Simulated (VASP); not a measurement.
# Ta4Al3O16 (a cell with a defect) in VASP: notebook

One crystal, Ta4Al3O16 (a cell with a defect), is run at these levels: PBE; tasks: single point.

Program: VASP 6.6.1. These are calculated values, not measurements. Logs are shortened: lines on timing, memory, paths and dates and some standing lists are left out, and cuts for length are marked.

**1. Starting point**

The cell holds a defect, 23 atoms: a = 7.658 Å, b = 6.444 Å, c = 6.540 Å, α = 73.09°, β = 90.00°, γ = 107.28°.

**2. Single point, PBE**

Input file INCAR:

```
PREC = Accurate
ENCUT = 520
EDIFF = 1E-7
ISMEAR = 0
SIGMA = 0.1
LREAL = Auto
LASPH = T
NELM = 100
ALGO = Fast
ISIF = 2
LWAVE = F
LCHARG = F
GGA = PE
NBANDS = 92
```

Input file KPOINTS:

```
regular mesh
0
Gamma
  2 3 2
```

Input file POSCAR:

```
Ta4Al3O16
1.0
    0.0000003100      7.6581420000      0.0000001000
    6.1527779200     -1.9145357500     -0.0000000200
    1.9926180000      0.0000000000     -6.2286700000
Ta Al O
4 3 16
Direct
    0.0582754701      0.2138324267      0.7704028310
    0.4475352818      0.7893802651      0.2195068978
    0.5508585169      0.2221696536      0.7669414258
    0.9479423655      0.7875242043      0.2289270549
    0.1046584799      0.3997211859      0.1791518900
    0.5971233508      0.4034269990      0.1759409395
    0.9054045262      0.6146876229      0.8062173912
    0.0743189202      0.2829682571      0.4746013197
    0.4390575744      0.7513138632      0.5049138948
    0.0988805129      0.5016223953      0.8731647366
    0.3646159029      0.4571151832      0.1843422476
    0.0331224455      0.1122509158      0.1349511214
    0.4767593291      0.8985487171      0.8735869824
    0.3161242134      0.2695155290      0.7837933341
    0.1778197552      0.7149001713      0.1991465278
    0.5693838325      0.2893841192      0.4698274353
    0.9324000620      0.7244095995      0.5198835512
    0.6552166914      0.5078304040      0.8708804697
    0.8664758279      0.4628051108      0.1695907918
    0.5243003809      0.1188924092      0.1318628295
    0.9721731725      0.8834168823      0.8696161588
    0.8178904515      0.2668883137      0.7700960360
    0.6820195438      0.7191098485      0.1978194468
```

Potentials or basis: VASP PAW PBE potentials, release 64 (Ta_pv, Al, O).

Started as:

```console
> cat potpaw_PBE.64/Ta_pv/POTCAR potpaw_PBE.64/Al/POTCAR potpaw_PBE.64/O/POTCAR > POTCAR
> mpirun -np 1 vasp_std > vasp.out
```

OUTCAR:

```text
PREC = Accurate
   ENCUT = 520
   EDIFF = 1E-7
   ISMEAR = 0
   LREAL = Auto
   LASPH = T
   NELM = 100
   ISIF = 2
   GGA = PE

 ion  position               nearest neighbor table
   1  0.058  0.214  0.770-   8 1.85  14 1.91  21 1.94  22 1.97  10 2.09  12 2.27   7 3.20   5 3.21
                             4 3.33
   2  0.448  0.789  0.220-   9 1.81  20 1.93  15 1.99  23 1.99  11 2.13  13 2.15   6 3.11   5 3.12
                             3 3.32
   3  0.551  0.222  0.767-  16 1.86  13 1.90  14 1.92  22 1.98  18 2.08  20 2.27   7 3.18   6 3.20
                             2 3.32
   4  0.948  0.788  0.229-  17 1.82  12 1.90  15 1.97  23 1.98  19 2.15  21 2.24   6 3.16   5 3.17
                             7 3.25   1 3.33
   5  0.105  0.400  0.179-   8 1.84  12 1.88  11 1.92  10 1.92  19 1.98  15 1.98   7 3.08   2 3.12
                             4 3.17   1 3.21
   6  0.597  0.403  0.176-  16 1.83  20 1.86  11 1.92  18 1.92  19 1.98  23 1.99   7 3.07   2 3.11
                             4 3.16   3 3.20
   7  0.905  0.615  0.806-  17 1.79  21 1.82  18 1.84  10 1.84  22 2.22  19 2.27   6 3.07   5 3.08
                             3 3.18   1 3.20   4 3.25
   8  0.074  0.283  0.475-   5 1.84   1 1.85
   9  0.439  0.751  0.505-   2 1.81
  10  0.099  0.502  0.873-   7 1.84   5 1.92   1 2.09
  11  0.365  0.457  0.184-   6 1.92   5 1.92   2 2.13
  12  0.033  0.112  0.135-   5 1.88   4 1.90   1 2.27
  13  0.477  0.899  0.874-   3 1.90   2 2.15
  14  0.316  0.270  0.784-   1 1.91   3 1.92
  15  0.178  0.715  0.199-   4 1.97   5 1.98   2 1.99
  16  0.569  0.289  0.470-   6 1.83   3 1.86
  17  0.932  0.724  0.520-   7 1.79   4 1.82
  18  0.655  0.508  0.871-   7 1.84   6 1.92   3 2.08
  19  0.866  0.463  0.170-   5 1.98   6 1.98   4 2.15   7 2.27
  20  0.524  0.119  0.132-   6 1.86   2 1.93   3 2.27
  21  0.972  0.883  0.870-   7 1.82   1 1.94   4 2.24
  22  0.818  0.267  0.770-   1 1.97   3 1.98   7 2.22
  23  0.682  0.719  0.198-   4 1.98   6 1.99   2 1.99

  LATTYP: Found a triclinic cell.
 ALAT       =    12.6417880419
 B/A-ratio  =     0.6658067918
 C/A-ratio  =     1.0116154371
 COS(alpha) =     0.0217393959
 COS(beta)  =     0.5728635506
 COS(gamma) =     0.8030192820

  Lattice vectors:

 A1 = (  10.3129381500,   3.8290705000,   6.2286700600)
 A2 = (   6.1527782300,   5.7436062500,   0.0000000800)
 A3 = (   2.1675419200,  -1.9145357500,  12.4573399800)

Analysis of symmetry for initial positions (statically):
=====================================================================
 Subroutine PRICEL returns:
 Original cell was already a primitive cell.

 Routine SETGRP: Setting up the symmetry group for a
 triclinic supercell.

 Subroutine GETGRP returns: Found  1 space group operations
 (whereof  1 operations were pure point group operations)
 out of a pool of  2 trial point group operations.

The static configuration has the point symmetry C_1 .

Analysis of symmetry for dynamics (positions and initial velocities):
=====================================================================
 Subroutine PRICEL returns:
 Original cell was already a primitive cell.

 Routine SETGRP: Setting up the symmetry group for a
 triclinic supercell.

 Subroutine GETGRP returns: Found  1 space group operations
 (whereof  1 operations were pure point group operations)
 out of a pool of  2 trial point group operations.

The dynamic configuration has the point symmetry C_1 .

 Subroutine INISYM returns: Found  1 space group operations
 (whereof  1 operations are pure point group operations),
 and found     1 'primitive' translations

----------------------------------------------------------------------------------------

                                     Primitive cell

  volume of cell :     293.4878

  direct lattice vectors                    reciprocal lattice vectors
     0.000000310  7.658142000  0.000000100     0.040632058  0.130579974  0.012998629
     6.152777920 -1.914535750 -0.000000020     0.162528211 -0.000000007  0.051994509
     1.992618000  0.000000000 -6.228670000     0.000000000  0.000000002 -0.160547918

  length of vectors
     7.658142000  6.443766233  6.539637334     0.137371970  0.170642457  0.160547918

  position of ions in fractional coordinates (direct lattice)
     0.058275470  0.213832427  0.770402831
     0.447535282  0.789380265  0.219506898
     0.550858517  0.222169654  0.766941426
     0.947942365  0.787524204  0.228927055
     0.104658480  0.399721186  0.179151890
     0.597123351  0.403426999  0.175940940
[... 15 lines left out ...]
     0.817890451  0.266888314  0.770096036
     0.682019544  0.719109848  0.197819447

  ion indices of the primitive-cell ions
   primitive index   ion index
                 1           1
                 2           2
                 3           3
                 4           4
                 5           5
                 6           6
[... 15 lines left out ...]
                22          22
                23          23

----------------------------------------------------------------------------------------

 KPOINTS: regular mesh

Automatic generation of k-mesh.
 Grid dimensions read from file:
 generate k-points for:    2    3    2

 Generating k-lattice:

  Cartesian coordinates                     Fractional coordinates (reciprocal lattice)
     0.020316029  0.065289987  0.006499314     0.500000000  0.000000000  0.000000000
     0.054176070 -0.000000002  0.017331503    -0.000000000  0.333333333  0.000000000
     0.000000000  0.000000001 -0.080273959    -0.000000000  0.000000000  0.500000000

  Length of vectors
     0.068685985  0.056880819  0.080273959

  Shift w.r.t. Gamma in fractional coordinates (k-lattice)
     0.000000000  0.000000000  0.000000000

 Subroutine IBZKPT returns following result:
 ===========================================

 Found      8 irreducible k-points:

 Following reciprocal coordinates:
            Coordinates               Weight
  0.000000  0.000000  0.000000      1.000000
  0.500000  0.000000  0.000000      1.000000
 -0.000000  0.333333  0.000000      2.000000
  0.500000  0.333333  0.000000      2.000000
  0.000000 -0.000000  0.500000      1.000000
  0.500000 -0.000000  0.500000      1.000000
 -0.000000  0.333333  0.500000      2.000000
  0.500000  0.333333  0.500000      2.000000
   k-points           NKPTS =      8   k-points in BZ     NKDIM =      8   number of bands    NBANDS=     92
   number of dos      NEDOS =    301   number of ions     NIONS =     23
   total plane-waves  NPLWV = 144000
   dimension x,y,z NGX =    60 NGY =   48 NGZ =   50
   dimension x,y,z NGXF=   120 NGYF=   96 NGZF=  100
   ions per type =               4   3  16
   NGX,Y,Z   is equivalent  to a cutoff of  13.03, 12.38, 12.71 a.u.
   NGXF,Y,Z  is equivalent  to a cutoff of  26.05, 24.77, 25.42 a.u.
 SYSTEM =  unknown system
   PREC   = accura    normal or accurate (medium, high low for compatibility)
   ISTART =      0    job   : 0-new  1-cont  2-samecut
   ICHARG =      2    charge: 1-file 2-atom 10-const
   ISPIN  =      1    spin polarized calculation?
   LNONCOLLINEAR =      F non collinear calculations
   LSORBIT =      F    spin-orbit coupling
   LASPH  =      T    aspherical Exc in radial PAW
   ENCUT  =  520.0 eV  38.22 Ry    6.18 a.u.  14.24 11.98 12.16*2*pi/ulx,y,z
   NELM   =    100;   NELMIN=  2; NELMDL= -5     # of ELM steps
   EDIFF  = 0.1E-06   stopping-criterion for ELM
   LREAL  =      T    real-space projection
   EDIFFG = 0.1E-05   stopping-criterion for IOM
   NSW    =      0    number of steps for IOM
   IBRION =     -1    ionic relax: 0-MD 1-quasi-New 2-CG
   NFREE  =      0    steps in history (QN), initial steepest desc. (CG)
   ISIF   =      2    stress and relaxation
   ISYM   =      2    0-nonsym 1-usesym 2-fastsym
   POTIM  = 0.5000    time-step for ionic-motion
   TEBEG  =    0.0;   TEEND  =   0.0 temperature during run
   PSTRESS=    0.0 pullay stress
   NELECT =     149.0000    total number of electrons
   NUPDOWN=      -1.0000    fix difference up-down
   EMIN   =  10.00;   EMAX   =-10.00  energy-range for DOS
   EFERMI =   0.00;   METHOD = LEGACY
   ISMEAR =     0;   SIGMA  =   0.10  broadening in eV -4-tet -1-fermi 0-gaus
   EFERMI_NEDOS =   21; number of points for ismear=-14 and -15
   IALGO  =     68    algorithm
   IMIX   =      4    mixing-type and parameters
     AMIX     =   0.40;   BMIX     =  1.00
     AMIX_MAG =   1.60;   BMIX_MAG =  1.00
  volume/ion in A,a.u.               =      12.76        86.11
  Fermi-wavevector in a.u.,A,eV,Ry     =   1.305991  2.467966 23.206275  1.705613
  Thomas-Fermi vector in A             =   2.436823
   LORBIT       =      0    0 simple, 1 ext, 2 COOP (PROOUT), +10 PAW based schemes
   GGA     = PE    functional components
   LHFCALC =     F    Hartree Fock is set to
   AEXX    =    0.0000 exact exchange contribution
   IVDW    =     0    specifies the selected vdW correction
   LEPSILON=     F    determine dielectric tensor
   LRPA    =     F    only Hartree local field effects (RPA)
 non-spin polarized calculation
 RMM-DIIS sequential band-by-band and
 Gauss-broadening in eV      SIGMA  =   0.10
  energy-cutoff  :      520.00
  volume of cell :      293.49
 maximum number of plane-waves:      7925
 NGX is ok and might be reduce to    60
   NGX = 29   NGY = 23   NGZ = 25

 number of electron     148.9999995 magnetization

 Free energy of the ion-electron system (eV)
  ---------------------------------------------------
  ext. energy  EPLUGINS =         0.00000000
  ---------------------------------------------------
  free energy    TOTEN  =      -195.78508595 eV

  energy without entropy =     -195.69434411  energy(sigma->0) =     -195.73971503

 E-fermi :   0.9664     XC(G=0):  -9.9455

 val. band max:        0.9399939925   @ k =   0.0000  -0.0000   0.5000
 cond. band min:       0.9701072703   @ k =   0.5000  -0.0000   0.5000
 fundamental gap:      0.0301132778
 Fermi energy:         0.9663868715

 k-point     1 :       0.0000    0.0000    0.0000
  band No.  band energies     occupation
      1     -32.9449      2.00000
      2     -32.8851      2.00000
      3     -32.8562      2.00000
      4     -32.8507      2.00000
      5     -32.7869      2.00000
      6     -32.7538      2.00000
[... 701 lines left out ...]
     85       6.6113      0.00000
     86       6.7310      0.00000
 [bands above 86 left out]

------------------------ aborting loop because EDIFF is reached ----------------------------------------

  FORCE on cell =-STRESS in cart. coord.  units (eV):
  Direction    XX          YY          ZZ          XY          YZ          ZX
  --------------------------------------------------------------------------------------
  -------------------------------------------------------------------------------------
  Total        2.8867671      7.0698018      3.9074753      0.0667677      0.0958343      1.3167503
  in kB       15.7591340     38.5947151     21.3312766      0.3644914      0.5231683      7.1882640
  external PRESSURE =      25.2283753 kB  Pullay stress =       0.0000000 kB

 VOLUME and BASIS-vectors are now :
 -----------------------------------------------------------------------------
  energy-cutoff  :      520.00
  volume of cell :      293.49
      direct lattice vectors                 reciprocal lattice vectors
     0.000000310  7.658142000  0.000000100     0.040632058  0.130579974  0.012998629
     6.152777920 -1.914535750 -0.000000020     0.162528211 -0.000000007  0.051994509
     1.992618000  0.000000000 -6.228670000     0.000000000  0.000000002 -0.160547918

 POSITION                                       TOTAL-FORCE (eV/Angst)
 -----------------------------------------------------------------------------------
      2.85078      0.03689     -4.79858         0.038762     -0.023328     -0.098701
      5.29428      1.91599     -1.36724        -0.070656      0.004205      0.168545
      2.89518      3.79320     -4.77702         0.089712      0.009706     -0.053320
      5.30163      5.75173     -1.42591        -0.054090     -0.001824      0.115300
      2.81638      0.03621     -1.11588        -0.010135      0.002520     -0.009939
      2.83278      3.80048     -1.09588        -0.007520     -0.003924     -0.003025
[... 15 lines left out ...]
      3.17661      5.75255     -4.79667         0.014222     -0.007356      0.001864
      4.81870      3.84624     -1.23215        -0.032304     -0.018510      0.008713
 -----------------------------------------------------------------------------------
    total drift:                                0.005018      0.005114      0.019258

  FREE ENERGIE OF THE ION-ELECTRON SYSTEM (eV)
  ---------------------------------------------------
  free  energy   TOTEN  =      -195.7850859527 eV

  energy  without entropy=     -195.6943441149  energy(sigma->0) =     -195.73971503
```

Run time: 5.8 min. Hardware: 1 thread of Intel Xeon Platinum 8488C (Sapphire Rapids), shared host; peak memory 0.44 GiB.

What came out:

| Property | Result |
| --- | --- |
| Free energy | -195.7851 eV |
| Pressure | 2.5 GPa |
| Largest force | 0.253 eV/Å |
| Band gap on the k mesh | none (metal or under the smearing width) |

Forces on the atoms (eV/Å):
```
Ta   0.039 -0.023 -0.099
Ta  -0.071  0.004  0.169
Ta   0.090  0.010 -0.053
Ta  -0.054 -0.002  0.115
Al  -0.010  0.003 -0.010
Al  -0.008 -0.004 -0.003
Al   0.023 -0.003  0.008
O   -0.009  0.007  0.164
O    0.048  0.001 -0.248
O    0.038 -0.014 -0.012
O   -0.045  0.002 -0.004
O    0.120  0.002  0.018
O   -0.130  0.002 -0.009
O    0.015  0.014 -0.004
O   -0.034  0.008  0.008
O   -0.013  0.000  0.154
O    0.015 -0.001 -0.191
O    0.043  0.016 -0.018
O   -0.032 -0.001  0.005
O    0.092 -0.002  0.003
O   -0.099  0.005 -0.004
O    0.014 -0.007  0.002
O   -0.032 -0.019  0.009
```

Stress tensor (GPa, compression positive):
```
1.58 0.04 0.72
0.04 3.86 0.05
0.72 0.05 2.13
```

Caveat: the k mesh is coarse (spacing up to 0.50 Å⁻¹), so the values aren't converged; an odd number of electrons without spin polarisation forces a metal; a magnetic or distorted state may lie lower.

**3. Single point, PBE**

Input file INCAR:

```
SYSTEM = Ta4Al3O16
PREC     = Accurate       ! precision mode
ENCUT    = 520            ! plane-wave cutoff, eV
EDIFF    = 1E-7           ! SCF threshold, eV
ISMEAR   = 0              ! smearing method
SIGMA    = 0.1            ! smearing width, eV
LREAL    = Auto         
LASPH    = .TRUE.         ! aspherical terms in the spheres
NELM     = 100            ! most SCF steps
ALGO     = Fast           ! electronic algorithm
ISIF     = 2              ! what is computed and relaxed
LWAVE    = .FALSE.        ! write WAVECAR
LCHARG   = .FALSE.        ! write CHGCAR
GGA      = PE             ! functional
NBANDS   = 92             ! bands
```

Input file KPOINTS:

```
Automatic mesh
0
G
  2 3 2
  0 0 0
```

Input file POSCAR:

```
Ta4Al3O16
1.0
    0.0000003100      7.6581420000      0.0000001000
    6.1527779200     -1.9145357500     -0.0000000200
    1.9926180000      0.0000000000     -6.2286700000
Ta Al O
4 3 16
Direct
    0.0486259062      0.2218057795      0.7409023115
    0.4619987765      0.7930111696      0.2403447334
    0.5374137384      0.2084519558      0.7668821834
    0.9645124702      0.8010325521      0.2299142643
    0.1595485036      0.4137092223      0.1441776507
    0.6007807683      0.3823430482      0.1757511720
    0.9045770053      0.6282416804      0.8125898591
    0.0788660787      0.2956307447      0.4456933827
    0.4166237015      0.7243685402      0.5267753834
    0.0732657471      0.4799254832      0.8707012890
    0.4088380841      0.4920587683      0.1665379657
    0.0918480393      0.1209490745      0.1303843367
    0.4238297823      0.8837137968      0.8793602847
    0.3099824645      0.2818091701      0.7785469491
    0.1874724102      0.7020419120      0.1848929233
    0.5615625858      0.2859064000      0.4688988260
    0.9513293341      0.7189210906      0.5239633952
    0.6602234280      0.4910186522      0.8554710807
    0.8476660412      0.5054624401      0.1582087468
    0.5056847142      0.1148248858      0.1314054282
    0.9879442515      0.8956366399      0.8636850372
    0.7871478958      0.1825003066      0.7731938078
    0.7176218517      0.8203539906      0.2168222197
```

Potentials or basis: VASP PAW PBE potentials, release 64 (Ta_pv, Al, O).

Started as:

```console
> cat potpaw_PBE.64/Ta_pv/POTCAR potpaw_PBE.64/Al/POTCAR potpaw_PBE.64/O/POTCAR > POTCAR
> mpirun -np 1 vasp_std > vasp.out
```

It took 5.7 min on 1 thread of Intel Xeon Platinum 8488C (Sapphire Rapids), shared host; peak memory 0.44 GiB.

The run converged. Its results:

| Item | Value |
| --- | --- |
| Free energy | -195.0364 eV |
| Pressure | 3.9 GPa |
| Largest force | 0.763 eV/Å |
| Band gap on the k mesh | none (metal or under the smearing width) |

Forces on the atoms (eV/Å):
```
Ta   0.036  0.109 -0.119
Ta  -0.052 -0.052  0.315
Ta   0.112  0.042 -0.028
Ta  -0.022  0.009  0.121
Al  -0.181 -0.376 -0.639
Al   0.070 -0.049  0.112
Al  -0.004  0.084 -0.004
O    0.015  0.000  0.214
O    0.054 -0.063 -0.117
O    0.072  0.111 -0.145
O   -0.132 -0.168 -0.062
O    0.055 -0.085 -0.033
O    0.023  0.210  0.019
O   -0.144  0.141  0.242
O    0.046 -0.085 -0.047
O    0.047  0.091  0.207
O   -0.037  0.009 -0.217
O    0.137 -0.007 -0.060
O   -0.127  0.093  0.059
O    0.154  0.010  0.067
O   -0.126 -0.038  0.017
O    0.173  0.069  0.032
O   -0.169 -0.055  0.067
```

Stress tensor (GPa, compression positive):
```
 5.90 -1.76  0.38
-1.76  5.92 -0.77
 0.38 -0.77  0.00
```

Levels at points of the mesh, in eV from the Fermi level:
| k point | band 71 | band 72 | band 73 | band 74 | band 75 | band 76 | band 77 | band 78 |
| --- | --- | --- | --- | --- | --- | --- | --- | --- |
| (0.00, 0.00, 0.00) | -0.36 | -0.28 | -0.11 | -0.06 | 0.05 | 0.12 | 4.12 | 4.54 |
| (0.50, 0.00, 0.00) | -0.37 | -0.26 | -0.20 | -0.08 | 0.00 | 0.08 | 4.16 | 4.71 |
| (0.00, 0.00, 0.50) | -0.41 | -0.33 | -0.24 | -0.18 | 0.03 | 0.14 | 4.14 | 4.49 |
| (0.50, 0.00, 0.50) | -0.36 | -0.27 | -0.25 | -0.19 | -0.14 | 0.08 | 4.14 | 4.71 |

Caveat: the k mesh is coarse (spacing up to 0.50 Å⁻¹), so the values aren't converged; an odd number of electrons without spin polarisation forces a metal; a magnetic or distorted state may lie lower. Spin-orbit coupling is left out, which matters for the levels of Ta.

(Continued in part 2 of 2.)
